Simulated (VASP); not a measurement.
# YSi6O16 (a cell with a defect) in VASP: notebook

YSi6O16 (a cell with a defect) is run at these levels: PBE; tasks: single point.

All numbers are computed with VASP 6.6.1; they aren't measurements. Logs are shortened: lines on timing, memory, paths and dates and some standing lists are left out, and cuts for length are marked.

## 1. The cell of the first run

The cell holds a defect, 23 atoms: a = 8.726 Å, b = 8.726 Å, c = 7.186 Å, α = 65.69°, β = 65.69°, γ = 48.63°.

## 2. Single point, PBE, collinear spin

INCAR reads:

```
SYSTEM = YSi6O16
  ALGO = Normal
  EDIFF = 1E-6
  ENCUT = 520
  GGA = PE
  GGA_COMPAT = .False.
  ISIF = 2
  ISMEAR = -1
  ISPIN = 2
  LASPH = .True.
  LCHARG = .False.
  LMAXMIX = 4
  LORBIT = 11
  LREAL = .False.
  LWAVE = .False.
  MAGMOM = 0 0 0 0 0 0 0 0 0 0.04 0.39 0 0 0 0 0 0 0 0 0.04 0.37 0 0
  NBANDS = 86
  NELECT = 135.0
  NELM = 200
  NUPDOWN = 1.0
  PREC = Accurate
  SIGMA = 0.01
```

KPOINTS reads:

```
Automatic mesh
0
Gamma
  1 1 1
  0.25 0.25 0.25
```

POSCAR reads:

```
YSi6O16
1.0
    0.0000000000      5.0813926900      7.0944098900
    5.0813926900      0.0000000000      7.0944098900
    5.0813926900      5.0813926900      0.0000000000
Si Y O
6 1 16
Direct
    0.2546336323      0.2513746098      0.4608495687
    0.7823071111      0.7209544763      0.9738009713
    0.5814264423      0.1313852096      0.6838813267
    0.3889176020      0.8516021792      0.3714043077
    0.8638012878      0.3645764915      0.8492278910
    0.0855660245     -0.0606196073      0.1838746873
    0.3127441912      0.5576304277     -0.0908778276
    0.0261751053      0.3256525330      0.6204443248
    0.6152729812      0.7486956363      0.2021785624
    0.4823692568      0.2445890460      0.8711962905
    0.9418656632      0.8786579516      0.3746772991
    0.3873355243      0.2438164112      0.5738785286
    0.9628031923      0.7321131827      0.9534466357
    0.1977245883      1.0061069360      0.2439194169
    0.6361456188      0.4752461101      0.8334506608
   -0.0498256463      0.1415559958      0.0110978301
    0.3598173325      0.6892453408      0.5592354732
    0.3785711610      0.0056710922      0.4586791999
    0.8870412611      0.4912487214      0.9415545774
    0.2696966573      0.7513019887      1.0652137492
    0.7641891110      0.1498139209      0.5197332084
    0.2352270592      0.3969506111      0.2385646773
    0.6468648965      0.8906011553      0.7899913881
```

Potentials or basis: VASP PAW PBE potentials, release 64 (Si, Y_sv, O).

The run is started by

```bash
$ cat potpaw_PBE.64/Si/POTCAR potpaw_PBE.64/Y_sv/POTCAR potpaw_PBE.64/O/POTCAR > POTCAR
$ mpirun -np 1 vasp_std > vasp.out
```

OUTCAR:

```text
SYSTEM = YSi6O16
   EDIFF = 1E-6
   ENCUT = 520
   GGA = PE
   ISIF = 2
   ISMEAR = -1
   ISPIN = 2
   LASPH = .True.
   LORBIT = 11
   LREAL = .False.
   NELECT = 135.0
   NELM = 200
   NUPDOWN = 1.0
   PREC = Accurate

 ion  position               nearest neighbor table
   1  0.255  0.251  0.461-  22 1.57  12 1.62  18 1.65   8 1.65   4 3.13
   2  0.782  0.721  0.974-  13 1.59  19 1.64  23 1.64   9 1.66   3 2.97   5 3.13   7 3.70
   3  0.581  0.131  0.684-  10 1.59  21 1.61  12 1.65  23 1.67   2 2.97   7 3.50
   4  0.389  0.852  0.371-  17 1.59  18 1.64  14 1.65   9 1.66   6 2.97   1 3.13   7 3.73
   5  0.864  0.365  0.849-  15 1.57  16 1.62  19 1.65   8 1.65   2 3.13
   6  0.086  0.939  0.184-  20 1.59  11 1.61  16 1.64  14 1.67   4 2.97   7 3.52
   7  0.313  0.558  0.909-  20 2.15  10 2.16  15 2.27  13 2.28  17 2.28  22 2.29   3 3.50   6 3.52
                             2 3.70   4 3.73
   8  0.026  0.326  0.620-   1 1.65   5 1.65
   9  0.615  0.749  0.202-   4 1.66   2 1.66
  10  0.482  0.245  0.871-   3 1.59   7 2.16
  11  0.942  0.879  0.375-   6 1.61
  12  0.387  0.244  0.574-   1 1.62   3 1.65
  13  0.963  0.732  0.953-   2 1.59   7 2.28
  14  0.198  0.006  0.244-   4 1.65   6 1.67
  15  0.636  0.475  0.833-   5 1.57   7 2.27
  16  0.950  0.142  0.011-   5 1.62   6 1.64
  17  0.360  0.689  0.559-   4 1.59   7 2.28
  18  0.379  0.006  0.459-   4 1.64   1 1.65
  19  0.887  0.491  0.942-   2 1.64   5 1.65
  20  0.270  0.751  0.065-   6 1.59   7 2.15
  21  0.764  0.150  0.520-   3 1.61
  22  0.235  0.397  0.239-   1 1.57   7 2.29
  23  0.647  0.891  0.790-   2 1.64   3 1.67

  LATTYP: Found a body centered tetragonal cell.
 ALAT       =     7.1861744579
 C/A-ratio  =     1.9744608015

  Lattice vectors:

 A1 = (  -5.0813926900,   0.0000000000,   7.0944098900)
 A2 = (   5.0813926900,   0.0000000000,   7.0944098900)
 A3 = (   0.0000000000,   5.0813926900,  -7.0944098900)

Analysis of symmetry for initial positions (statically):
=====================================================================
 Subroutine PRICEL returns:
 Original cell was already a primitive cell.

 Routine SETGRP: Setting up the symmetry group for a
 body centered tetragonal supercell.

 Subroutine GETGRP returns: Found  1 space group operations
 (whereof  1 operations were pure point group operations)
 out of a pool of 16 trial point group operations.
[... 191 lines left out ...]
  ---------------------------------------------------
  ext. energy  EPLUGINS =         0.00000000
  ---------------------------------------------------
  free energy    TOTEN  =      -171.13017147 eV

  energy without entropy =     -171.13017147  energy(sigma->0) =     -171.13017147

 E-fermi :   0.4930     XC(G=0):  -8.3745

 val. band max:        0.4463914513   @ k =  -0.0000  -0.0000  -0.2500
 cond. band min:       1.7549429035   @ k =  -0.0000   0.2500   0.0000
 fundamental gap:      1.3085514522
 Fermi energy:         0.6965123057

 spin component 1

 k-point     1 :       0.2500    0.2500    0.2500
  band No.  band energies     occupation
      1     -39.7631      1.00000
      2     -20.3235      1.00000
      3     -20.1145      1.00000
      4     -20.0676      1.00000
      5     -19.8107      1.00000
      6     -19.4503      1.00000
[... 317 lines left out ...]
     78       8.3407      0.00000
     79       8.5904      0.00000
 Fermi energy:         0.4929600689

 spin component 2

 k-point     1 :       0.2500    0.2500    0.2500
  band No.  band energies     occupation
      1     -39.7630      1.00000
      2     -20.3140      1.00000
      3     -20.1138      1.00000
      4     -20.0666      1.00000
      5     -19.8078      1.00000
      6     -19.4490      1.00000
[... 317 lines left out ...]
     78       8.3500      0.00000
     79       8.6136      0.00000
 [bands above 79 left out]

------------------------ aborting loop because EDIFF is reached ----------------------------------------

  FORCE on cell =-STRESS in cart. coord.  units (eV):
  Direction    XX          YY          ZZ          XY          YZ          ZX
  --------------------------------------------------------------------------------------
  -------------------------------------------------------------------------------------
  Total       28.1991530     29.6392903     22.7260466     -0.3540819      0.1495231      6.7818403
  in kB      123.3203805    129.6183814     99.3854221     -1.5484690      0.6538934     29.6583068
  external PRESSURE =     117.4413947 kB  Pullay stress =       0.0000000 kB

 VOLUME and BASIS-vectors are now :
 -----------------------------------------------------------------------------
  energy-cutoff  :      520.00
  volume of cell :      366.36
      direct lattice vectors                 reciprocal lattice vectors
     0.000000000  5.081392690  7.094409890    -0.098398221  0.098398221  0.070478025
     5.081392690  0.000000000  7.094409890     0.098398221 -0.098398221  0.070478025
     5.081392690  5.081392690  0.000000000     0.098398221  0.098398221 -0.070478025

 POSITION                                       TOTAL-FORCE (eV/Angst)
 -----------------------------------------------------------------------------------
      3.61909      3.63565      3.58983         0.029928      0.045551     -0.013652
      8.61172      8.92347     10.66475        -0.012728      0.012205     -0.084882
      4.14269      6.42953      5.05698        -0.009338     -0.069834     -0.059136
      6.21458      3.86349      8.80076        -0.006760      0.000194      0.064951
      6.16782      8.70457      8.71462        -0.017614      0.042000      0.051428
      5.70770      1.36913      7.27139         0.039778     -0.042900      0.044904
[... 15 lines left out ...]
      3.22930      2.40752      4.48493        -0.037443     -0.095540      0.071060
      8.53975      7.30123     10.90741         0.017952     -0.027295      0.019656
 -----------------------------------------------------------------------------------
    total drift:                               -0.000031      0.000123     -0.000268

  FREE ENERGIE OF THE ION-ELECTRON SYSTEM (eV)
  ---------------------------------------------------
  free  energy   TOTEN  =      -171.1301714713 eV

  energy  without entropy=     -171.1301714713  energy(sigma->0) =     -171.13017147

 total charge

# of ion       s       p       d       f       tot
--------------------------------------------------
    1        0.662   1.028   0.000   0.000   1.690
    2        0.661   1.010   0.000   0.000   1.671
    3        0.675   1.032   0.000   0.000   1.707
    4        0.661   1.009   0.000   0.000   1.669
    5        0.663   1.030   0.000   0.000   1.693
    6        0.675   1.033   0.000   0.000   1.707
[... 15 lines left out ...]
   22        1.561   3.601   0.000   0.000   5.162
   23        1.557   3.675   0.000   0.000   5.233
--------------------------------------------------
tot         31.127  70.692   1.028   0.175 103.024

 magnetization (x)

# of ion       s       p       d       f       tot
--------------------------------------------------
    1       -0.000  -0.000   0.000   0.000  -0.000
    2       -0.000  -0.000   0.000   0.000  -0.000
    3       -0.002  -0.003   0.000   0.000  -0.005
    4       -0.000  -0.000   0.000   0.000  -0.000
    5       -0.000  -0.000   0.000   0.000  -0.000
    6       -0.003  -0.004   0.000   0.000  -0.007
[... 15 lines left out ...]
   22        0.000   0.003   0.000   0.000   0.003
   23       -0.000   0.000   0.000   0.000  -0.000
--------------------------------------------------
tot          0.016   0.819   0.000   0.000   0.835
```

OSZICAR:

```text
N       E                     dE             d eps       ncg     rms          rms(c)
DAV:   1     0.966484904525E+03    0.96648E+03   -0.68979E+04  1376   0.143E+03
DAV:   2    -0.114715451628E+03   -0.10812E+04   -0.10540E+04  1688   0.342E+02
DAV:   3    -0.200594693600E+03   -0.85879E+02   -0.85400E+02  1688   0.103E+02
[... 11 lines left out ...]
DAV:  15    -0.171130142368E+03   -0.28144E-04   -0.16299E-04  1832   0.656E-02    0.319E-02
DAV:  16    -0.171130162726E+03   -0.20359E-04   -0.97182E-05  1528   0.411E-02    0.134E-02
DAV:  17    -0.171130169601E+03   -0.68741E-05   -0.15802E-05  1720   0.177E-02    0.963E-03
DAV:  18    -0.171130171211E+03   -0.16100E-05   -0.33088E-06  1328   0.931E-03    0.555E-03
DAV:  19    -0.171130171471E+03   -0.26079E-06   -0.27619E-06  1272   0.708E-03
   1 F= -.17113017E+03 E0= -.17113017E+03  d E =-.227833E-11  mag=     1.0000
```

stdout:

```text
POSCAR found type information on POSCAR SiY O
 POSCAR found :  3 types and      23 ions
 scaLAPACK will be used
 -----------------------------------------------------------------------------
|                                                                             |
|                                                                             |
|     You have a (more or less) 'large supercell' and for larger cells it     |
|     might be more efficient to use real-space projection operators.         |
|     Therefore, try LREAL= Auto in the INCAR file.                           |
|     Mind: For very accurate calculation, you might also keep the            |
|     reciprocal projection scheme (i.e. LREAL=.FALSE.).                      |
|                                                                             |
 -----------------------------------------------------------------------------

 LDA part: xc-table for (Slater+PW92), standard interpolation
 POSCAR, INCAR and KPOINTS ok, starting setup
 FFT: planning ... GRIDC
 FFT: planning ... GRID_SOFT
 FFT: planning ... GRID
 WAVECAR not read
 entering main loop
 the old and the new charge density differ
 old charge density:   131.00000 new  135.00000
    0.530E+01
```

Run time: 7.9 min. Hardware: 1 thread of Intel Xeon 6975P-C (Granite Rapids), shared host; peak memory 0.85 GiB.

Results:

```yaml
Free_energy: -171.1302 eV
Largest_force: 0.125 eV/Å
Net_moment: 1.00 μB per cell
Site_moments: Si -0.00, -0.01 (each value once); Y +0.00; O +0.00, -0.00, +0.04, +0.39, +0.37 (each value once) μB
Valence_electrons_inside_the_program's_atomic_spheres: Si 1.69, 1.67, 1.71 (each value once); Y 9.92; O 5.24, 5.23, 5.17, 5.01, 5.26, 5.15, 5.27, 5.25, 5.02, 5.16 (each value once)
```

Forces in eV/Å, atoms in the order of the input:
```
Si   0.030  0.046 -0.014
Si  -0.013  0.012 -0.085
Si  -0.009 -0.070 -0.059
Si  -0.007  0.000  0.065
Si  -0.018  0.042  0.051
Si   0.040 -0.043  0.045
Y    0.011  0.072  0.000
O    0.022  0.022  0.001
O   -0.006  0.009  0.007
O    0.069  0.003 -0.005
O    0.033  0.009 -0.076
O   -0.024  0.044 -0.014
O   -0.020  0.038  0.077
O    0.001 -0.028  0.008
O    0.030 -0.094 -0.056
O   -0.010  0.045 -0.001
O    0.016  0.055 -0.094
O    0.001 -0.027 -0.005
O   -0.011 -0.032 -0.011
O   -0.069  0.010 -0.003
O   -0.045  0.009  0.078
O   -0.037 -0.096  0.071
O    0.018 -0.027  0.020
```

Caveat: the k points lie up to 0.98 Å⁻¹ apart; the cell carries a net charge on a neutralising background, which shifts energy and pressure; the cell is charged against a uniform background, so pressure and absolute levels hang on convention; the total moment is fixed, so each spin has its own Fermi level.

## 3. Single point, PBE, collinear spin

INCAR reads:

```
SYSTEM = YSi6O16
PREC = Accurate
ENCUT = 520
EDIFF = 1E-6
ISMEAR = -1
SIGMA = 0.01
LREAL = .False.
LASPH = .True.
NELM = 200
ALGO = Normal
ISIF = 2
LWAVE = .False.
LCHARG = .True.
ISPIN = 2
MAGMOM = 0 0 0 0 0 0 0 0 0 0.04 0.39 0 0 0 0 0 0 0 0 0.04 0.37 0 0
LORBIT = 11
NUPDOWN = 1.0
LMAXMIX = 4
GGA = PE
LELF = .True.
LVHAR = .True.
NBANDS = 86
NELECT = 135.0
GGA_COMPAT = .False.
```

KPOINTS is that of step 2.

POSCAR reads:

```
YSi6O16
1.0
    0.0000000000      5.0813926900      7.0944098900
    5.0813926900      0.0000000000      7.0944098900
    5.0813926900      5.0813926900      0.0000000000
Si Y O
6 1 16
Direct
    0.2775810416      0.2481430074      0.4363654092
    0.8049977979      0.7174536234      0.9496715513
    0.6046397326      0.1279384678      0.6593106623
    0.4114120453      0.8483786308      0.3472268825
    0.8868697949      0.3609150781      0.8250102035
    0.1081934911     -0.0642780579      0.1598582636
    0.3359402802      0.5538965706     -0.1148121466
    0.0491233086      0.3228033820      0.5961982542
    0.6376263189      0.7457509087      0.1778009775
    0.5053660553      0.2410106723      0.8468197613
    0.9639540831      0.8755404868      0.3502413527
    0.4109623060      0.2401271809      0.5488947876
    0.9856661560      0.7282300989      0.9297758438
    0.2200222619      1.0026907165      0.2200952754
    0.6592829294      0.4714095065      0.8090920630
   -0.0263022056      0.1375135803     -0.0136632668
    0.3828947247      0.6857563471      0.5353650503
    0.4009979304      0.0025278717      0.4344427659
    0.9095976504      0.4876110875      0.9178977573
    0.2928753565      0.7470875104      1.0420127341
    0.7874124217      0.1464769732      0.4954768692
    0.2581241779      0.3935522362      0.2140316328
    0.6699142958      0.8871855975      0.7655980949
```

Potentials or basis: VASP PAW PBE potentials, release 64 (Si, Y_sv, O).

The run is started by

```bash
$ cat potpaw_PBE.64/Si/POTCAR potpaw_PBE.64/Y_sv/POTCAR potpaw_PBE.64/O/POTCAR > POTCAR
$ mpirun -np 1 vasp_std > vasp.out
```

It took 9.6 min on 1 thread of Intel Xeon 6975P-C (Granite Rapids), shared host; peak memory 0.85 GiB.

It converged, with:

```yaml
Free_energy: -171.1306 eV
Largest_force: 0.113 eV/Å
Net_moment: 1.00 μB per cell
Site_moments: Si -0.00, -0.01 (each value once); Y +0.00; O +0.00, -0.00, +0.04, +0.39, +0.37 (each value once) μB
Valence_electrons_inside_the_program's_atomic_spheres: Si 1.69, 1.67, 1.71 (each value once); Y 9.92; O 5.24, 5.23, 5.17, 5.01, 5.26, 5.15, 5.27, 5.25, 5.02, 5.16 (each value once)
```

Forces on the atoms (eV/Å):
```
Si   0.031  0.055 -0.027
Si  -0.004  0.027 -0.061
Si  -0.003 -0.054 -0.073
Si  -0.006  0.019  0.057
Si  -0.009  0.039  0.045
Si   0.029 -0.029  0.063
Y    0.009  0.051 -0.005
O    0.006  0.022  0.011
O   -0.004  0.009 -0.001
O    0.070 -0.004 -0.003
O    0.044  0.011 -0.084
O   -0.018  0.032 -0.014
O   -0.028  0.027  0.078
O    0.004 -0.026  0.007
O    0.032 -0.081 -0.053
O   -0.011  0.028  0.005
O    0.014  0.035 -0.089
O    0.002 -0.028 -0.005
O   -0.008 -0.036 -0.013
O   -0.070  0.005 -0.002
O   -0.052  0.011  0.079
O   -0.034 -0.086  0.065
O    0.008 -0.025  0.018
```

Caveat: the k points lie up to 0.98 Å⁻¹ apart; the cell carries a net charge on a neutralising background, which shifts energy and pressure; the cell is charged against a uniform background, so pressure and absolute levels hang on convention; the total moment is fixed, so each spin has its own Fermi level.
